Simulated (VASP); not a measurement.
# NaGa4 (I4/mmm) in VASP: single point with r2SCAN

Aim: the single point of NaGa4 with r2SCAN.

Everything below comes from runs of VASP 6.6.1. Logs are shortened: lines on timing, memory, paths and dates and some standing lists are left out, and cuts for length are marked.

## Step 1: The cell of the first run

Symmetry: I4/mmm, No. 139, tetragonal system. The conventional cell has a = 4.193 Å, b = 4.193 Å, c = 11.149 Å, α = 90.00°, β = 90.00°, γ = 90.00°. Na (site symmetry 4/mmm) has 18 Ga at 3.21 to 4.34 Å and 4 Na at 4.19 Å within 4.4 Å. Ga (site symmetry 4mm) has 5 Ga at 2.47 to 2.61 Å and 4 Na at 3.21 Å within 3.3 Å. Within 3.5 Å of Ga (site symmetry -4m2) lie 8 Ga at 2.61 to 2.96 Å and 4 Na at 3.49 Å.

## Step 2: Single point, r2SCAN

The input, POSCAR:

```
NaGa4
1.0
   -2.0964997566      2.0964997566      5.5743521914
    2.0964997566     -2.0964997566      5.5743521914
    2.0964997566      2.0964997566     -5.5743521914
Na Ga
1 4
Direct
    0.0000000000      0.0000000000      0.0000000000
    0.3893405272      0.3893405272      0.0000000000
    0.6106594728      0.6106594728      0.0000000000
    0.7500000000      0.2500000000      0.5000000000
    0.2500000000      0.7500000000      0.5000000000
```

The input, INCAR.step1:

```
SYSTEM = NaGa4
PREC = Accurate
ENCUT = 520
ISMEAR = -1
SIGMA = 0.1
LREAL = .FALSE.
LASPH = .TRUE.
NELM = 60
NBANDS = 38
GGA = PE
ALGO = Normal
EDIFF = 1E-4
LWAVE = .TRUE.
LCHARG = .FALSE.
```

The input, INCAR.step2:

```
SYSTEM = NaGa4
PREC = Accurate
ENCUT = 520
EDIFF = 1E-6
ISMEAR = -1
SIGMA = 0.1
LREAL = .FALSE.
LASPH = .TRUE.
NELM = 60
ALGO = Normal
ISIF = 2
LWAVE = .FALSE.
LCHARG = .TRUE.
METAGGA = R2SCAN
LMIXTAU = .TRUE.
LELF = .TRUE.
LVHAR = .TRUE.
NBANDS = 38
ISTART = 1
```

The input, KPOINTS:

```
regular mesh
0
G
  8 8 8
  0 0 0
```

Potentials or basis: VASP PAW PBE potentials, release 64 (Na_pv, Ga_d).

Launch:

```
$ cat potpaw_PBE.64/Na_pv/POTCAR potpaw_PBE.64/Ga_d/POTCAR > POTCAR
$ cp INCAR.step1 INCAR
$ mpirun -np 1 vasp_std > vasp.out
$ cp INCAR.step2 INCAR
$ mpirun -np 1 vasp_std > vasp.out
```

OUTCAR:

```text
SYSTEM = NaGa4
   PREC = Accurate
   ENCUT = 520
   EDIFF = 1E-6
   ISMEAR = -1
   LREAL = .FALSE.
   LASPH = .TRUE.
   NELM = 60
   ISIF = 2
   METAGGA = R2SCAN
   ISTART = 1

 ion  position               nearest neighbor table
   1  0.000  0.000  0.000-
   2  0.389  0.389  0.000-   3 2.47   4 2.61   5 2.61   5 2.61   4 2.61
   3  0.611  0.611  0.000-   2 2.47   4 2.61   5 2.61   4 2.61   5 2.61
   4  0.750  0.250  0.500-   3 2.61   2 2.61   2 2.61   3 2.61
   5  0.250  0.750  0.500-   3 2.61   2 2.61   2 2.61   3 2.61

  LATTYP: Found a body centered tetragonal cell.
 ALAT       =     4.1929995132
 C/A-ratio  =     2.6588852080

  Lattice vectors:

 A1 = (  -2.0964997566,   2.0964997566,   5.5743521914)
 A2 = (   2.0964997566,  -2.0964997566,   5.5743521914)
 A3 = (   2.0964997566,   2.0964997566,  -5.5743521914)

Analysis of symmetry for initial positions (statically):
=====================================================================
 Subroutine PRICEL returns:
 Original cell was already a primitive cell.

 Routine SETGRP: Setting up the symmetry group for a
 body centered tetragonal supercell.

 Subroutine GETGRP returns: Found 16 space group operations
 (whereof 16 operations were pure point group operations)
 out of a pool of 16 trial point group operations.

The static configuration has the point symmetry D_4h.

Analysis of symmetry for dynamics (positions and initial velocities):
=====================================================================
 Subroutine PRICEL returns:
 Original cell was already a primitive cell.

 Routine SETGRP: Setting up the symmetry group for a
 body centered tetragonal supercell.

 Subroutine GETGRP returns: Found 16 space group operations
 (whereof 16 operations were pure point group operations)
 out of a pool of 16 trial point group operations.

The dynamic configuration has the point symmetry D_4h.

 Subroutine INISYM returns: Found 16 space group operations
 (whereof 16 operations are pure point group operations),
 and found     1 'primitive' translations

----------------------------------------------------------------------------------------

                                     Primitive cell

  volume of cell :      98.0041

  direct lattice vectors                    reciprocal lattice vectors
    -2.096499757  2.096499757  5.574352191     0.000000000  0.238492754  0.089696521
     2.096499757 -2.096499757  5.574352191     0.238492754  0.000000000  0.089696521
     2.096499757  2.096499757 -5.574352191     0.238492754  0.238492754  0.000000000

  length of vectors
     6.313796387  6.313796387  6.313796387     0.254802393  0.254802393  0.337279687

  position of ions in fractional coordinates (direct lattice)
     0.000000000  0.000000000  0.000000000
     0.389340527  0.389340527  0.000000000
     0.610659473  0.610659473  0.000000000
     0.750000000  0.250000000  0.500000000
     0.250000000  0.750000000  0.500000000

  ion indices of the primitive-cell ions
   primitive index   ion index
                 1           1
                 2           2
                 3           3
                 4           4
                 5           5

----------------------------------------------------------------------------------------

 KPOINTS: regular mesh

Automatic generation of k-mesh.
 Grid dimensions read from file:
 generate k-points for:    8    8    8

 Generating k-lattice:

  Cartesian coordinates                     Fractional coordinates (reciprocal lattice)
     0.000000000  0.029811594  0.011212065     0.125000000  0.000000000 -0.000000000
     0.029811594  0.000000000  0.011212065     0.000000000  0.125000000 -0.000000000
     0.029811594  0.029811594  0.000000000     0.000000000  0.000000000  0.125000000

  Length of vectors
     0.031850299  0.031850299  0.042159961

  Shift w.r.t. Gamma in fractional coordinates (k-lattice)
     0.000000000  0.000000000  0.000000000

 Subroutine IBZKPT returns following result:
 ===========================================

 Found     59 irreducible k-points:

 Following reciprocal coordinates:
            Coordinates               Weight
  0.000000  0.000000  0.000000      1.000000
  0.125000  0.000000 -0.000000      8.000000
  0.250000  0.000000 -0.000000      8.000000
  0.375000  0.000000 -0.000000      8.000000
  0.500000  0.000000 -0.000000      4.000000
  0.125000  0.125000 -0.000000      8.000000
[... 16 lines left out ...]
  0.250000  0.125000  0.125000     16.000000
  0.375000  0.125000  0.125000      8.000000
 [... further k-points ...]
   k-points           NKPTS =     59   k-points in BZ     NKDIM =     59   number of bands    NBANDS=     38
   number of dos      NEDOS =    301   number of ions     NIONS =      5
   total plane-waves  NPLWV = 110592
   dimension x,y,z NGX =    48 NGY =   48 NGZ =   48
   dimension x,y,z NGXF=    96 NGYF=   96 NGZF=   96
   ions per type =               1   4
   NGX,Y,Z   is equivalent  to a cutoff of  12.64, 12.64, 12.64 a.u.
   NGXF,Y,Z  is equivalent  to a cutoff of  25.28, 25.28, 25.28 a.u.
 SYSTEM =  NaGa4
   PREC   = accura    normal or accurate (medium, high low for compatibility)
   ISTART =      1    job   : 0-new  1-cont  2-samecut
   ICHARG =      0    charge: 1-file 2-atom 10-const
   ISPIN  =      1    spin polarized calculation?
   LNONCOLLINEAR =      F non collinear calculations
   LSORBIT =      F    spin-orbit coupling
   LASPH  =      T    aspherical Exc in radial PAW
   ENCUT  =  520.0 eV  38.22 Ry    6.18 a.u.  11.74 11.74 11.74*2*pi/ulx,y,z
   NELM   =     60;   NELMIN=  2; NELMDL=  0     # of ELM steps
   EDIFF  = 0.1E-05   stopping-criterion for ELM
   LREAL  =      F    real-space projection
   EDIFFG = 0.1E-04   stopping-criterion for IOM
   NSW    =      0    number of steps for IOM
   IBRION =     -1    ionic relax: 0-MD 1-quasi-New 2-CG
   NFREE  =      0    steps in history (QN), initial steepest desc. (CG)
   ISIF   =      2    stress and relaxation
   ISYM   =      2    0-nonsym 1-usesym 2-fastsym
   POTIM  = 0.5000    time-step for ionic-motion
   TEBEG  =    0.0;   TEEND  =   0.0 temperature during run
   PSTRESS=    0.0 pullay stress
   NELECT =      59.0000    total number of electrons
   NUPDOWN=      -1.0000    fix difference up-down
   EMIN   =  10.00;   EMAX   =-10.00  energy-range for DOS
   EFERMI =   0.00;   METHOD = LEGACY
   ISMEAR =    -1;   SIGMA  =   0.10  broadening in eV -4-tet -1-fermi 0-gaus
   EFERMI_NEDOS =   21; number of points for ismear=-14 and -15
   IALGO  =     38    algorithm
   IMIX   =      4    mixing-type and parameters
     AMIX     =   0.40;   BMIX     =  1.00
     AMIX_MAG =   1.60;   BMIX_MAG =  1.00
  volume/ion in A,a.u.               =      19.60       132.27
  Fermi-wavevector in a.u.,A,eV,Ry     =   1.382327  2.612219 25.998397  1.910828
  Thomas-Fermi vector in A             =   2.507029
   LORBIT       =      0    0 simple, 1 ext, 2 COOP (PROOUT), +10 PAW based schemes
   METAGGA = R2SCAN    functional components
   LHFCALC =     F    Hartree Fock is set to
   AEXX    =    0.0000 exact exchange contribution
   IVDW    =     0    specifies the selected vdW correction
   LEPSILON=     F    determine dielectric tensor
   LRPA    =     F    only Hartree local field effects (RPA)
 non-spin polarized calculation
  energy-cutoff  :      520.00
  volume of cell :       98.00
 maximum number of plane-waves:      2657
   NGX = 23   NGY = 23   NGZ = 23

 number of electron      58.9999992 magnetization

 Free energy of the ion-electron system (eV)
  ---------------------------------------------------
  ext. energy  EPLUGINS =         0.00000000
  ---------------------------------------------------
  free energy    TOTEN  =       -50.27097024 eV

  energy without entropy =      -50.23597777  energy(sigma->0) =      -50.25347401

 E-fermi :   4.3900     XC(G=0): -11.0873

 val. band max:        4.3530451912   @ k =  -0.2500   0.1250  -0.0000
 cond. band min:       4.4214700267   @ k =   0.5000   0.5000   0.2500
 fundamental gap:      0.0684248355
 Fermi energy:         4.3900016614

 k-point     1 :       0.0000    0.0000    0.0000
  band No.  band energies     occupation
      1     -21.1744      2.00000
      2     -21.1627      2.00000
      3     -21.1626      2.00000
      4     -11.2377      2.00000
      5     -11.2265      2.00000
      6     -11.2135      2.00000
[... 30 lines left out ...]
     37      12.6447      0.00000
     38      12.6839      0.00000

 k-point     2 :       0.1250    0.0000   -0.0000
  band No.  band energies     occupation
      1     -21.1743      2.00000
      2     -21.1636      2.00000
      3     -21.1625      2.00000
      4     -11.2317      2.00000
      5     -11.2251      2.00000
      6     -11.2026      2.00000
[... 30 lines left out ...]
     37      11.4587      0.00000
     38      12.9124      0.00000

 k-point     3 :       0.2500    0.0000   -0.0000
  band No.  band energies     occupation
      1     -21.1740      2.00000
      2     -21.1659      2.00000
      3     -21.1623      2.00000
      4     -11.2157      2.00000
      5     -11.2123      2.00000
      6     -11.1765      2.00000
[... 30 lines left out ...]
     37      11.6680      0.00000
     38      12.1990      0.00000

 k-point     4 :       0.3750    0.0000   -0.0000
  band No.  band energies     occupation
      1     -21.1738      2.00000
      2     -21.1682      2.00000
      3     -21.1621      2.00000
      4     -11.1942      2.00000
      5     -11.1892      2.00000
      6     -11.1520      2.00000
[... 30 lines left out ...]
     37      11.5462      0.00000
     38      11.9744      0.00000
[... 703 lines left out ...]
      4     -11.2264      2.00000
      5     -11.1796      2.00000
      6     -11.1616      2.00000
[... 30 lines left out ...]
     37      11.2008      0.00000
     38      11.8724      0.00000

 k-point    23 :       0.2500    0.1250    0.1250
  band No.  band energies     occupation
      1     -21.1734      2.00000
      2     -21.1677      2.00000
      3     -21.1651      2.00000
      4     -11.2110      2.00000
      5     -11.1690      2.00000
      6     -11.1445      2.00000
[... 30 lines left out ...]
     37      11.3681      0.00000
     38      12.4046      0.00000

 k-point    24 :       0.3750    0.1250    0.1250
  band No.  band energies     occupation
      1     -21.1733      2.00000
      2     -21.1686      2.00000
      3     -21.1650      2.00000
      4     -11.1987      2.00000
      5     -11.1657      2.00000
      6     -11.1281      2.00000
[... 30 lines left out ...]
     37      11.0432      0.00000
     38      13.6235      0.00000

 [... further k-points ...]

------------------------ aborting loop because EDIFF is reached ----------------------------------------

  FORCE on cell =-STRESS in cart. coord.  units (eV):
  Direction    XX          YY          ZZ          XY          YZ          ZX
  --------------------------------------------------------------------------------------
  -------------------------------------------------------------------------------------
  Total       -0.0099692     -0.0099692     -0.0110333      0.0000000      0.0000000      0.0000000
  in kB       -0.1629776     -0.1629776     -0.1803727      0.0000000      0.0000000      0.0000000
  external PRESSURE =      -0.1687760 kB  Pullay stress =       0.0000000 kB

 VOLUME and BASIS-vectors are now :
 -----------------------------------------------------------------------------
  energy-cutoff  :      520.00
  volume of cell :       98.00
      direct lattice vectors                 reciprocal lattice vectors
    -2.096499757  2.096499757  5.574352191     0.000000000  0.238492754  0.089696521
     2.096499757 -2.096499757  5.574352191     0.238492754  0.000000000  0.089696521
     2.096499757  2.096499757 -5.574352191     0.238492754  0.238492754  0.000000000

 POSITION                                       TOTAL-FORCE (eV/Angst)
 -----------------------------------------------------------------------------------
      0.00000      0.00000      0.00000         0.000000     -0.000000     -0.000000
      0.00000      0.00000      4.34064        -0.000000      0.000000     -0.003636
      0.00000      0.00000      6.80806         0.000000     -0.000000      0.003636
      0.00000      2.09650      2.78718         0.000000     -0.000000     -0.000000
      2.09650      0.00000      2.78718         0.000000     -0.000000      0.000000
 -----------------------------------------------------------------------------------
    total drift:                               -0.000000     -0.000000      0.000000

  FREE ENERGIE OF THE ION-ELECTRON SYSTEM (eV)
  ---------------------------------------------------
  free  energy   TOTEN  =       -50.2709702439 eV

  energy  without entropy=      -50.2359777698  energy(sigma->0) =      -50.25347401
```

Run time: 23 min. Hardware: 1 thread of Intel Xeon Platinum 8259CL at 2.50GHz (Skylake/Cascade Lake), shared host; peak memory 0.45 GiB.

What came out:

* Free energy: -50.2710 eV
* Pressure: 0.0 GPa
* Largest force: 0.004 eV/Å
* Band gap on the k mesh: zero (an odd number of electrons rules out a gap without spin polarisation)

Forces on the atoms (eV/Å):
```
Na   0.000  0.000  0.000
Ga   0.000  0.000 -0.004
Ga   0.000  0.000  0.004
Ga   0.000  0.000  0.000
Ga   0.000  0.000  0.000
```

Caveat: the PAW data sets were made with another functional, which shifts forces and pressure a little.

The gap in the log of VASP goes by the Fermi energy; the results here count the filled bands.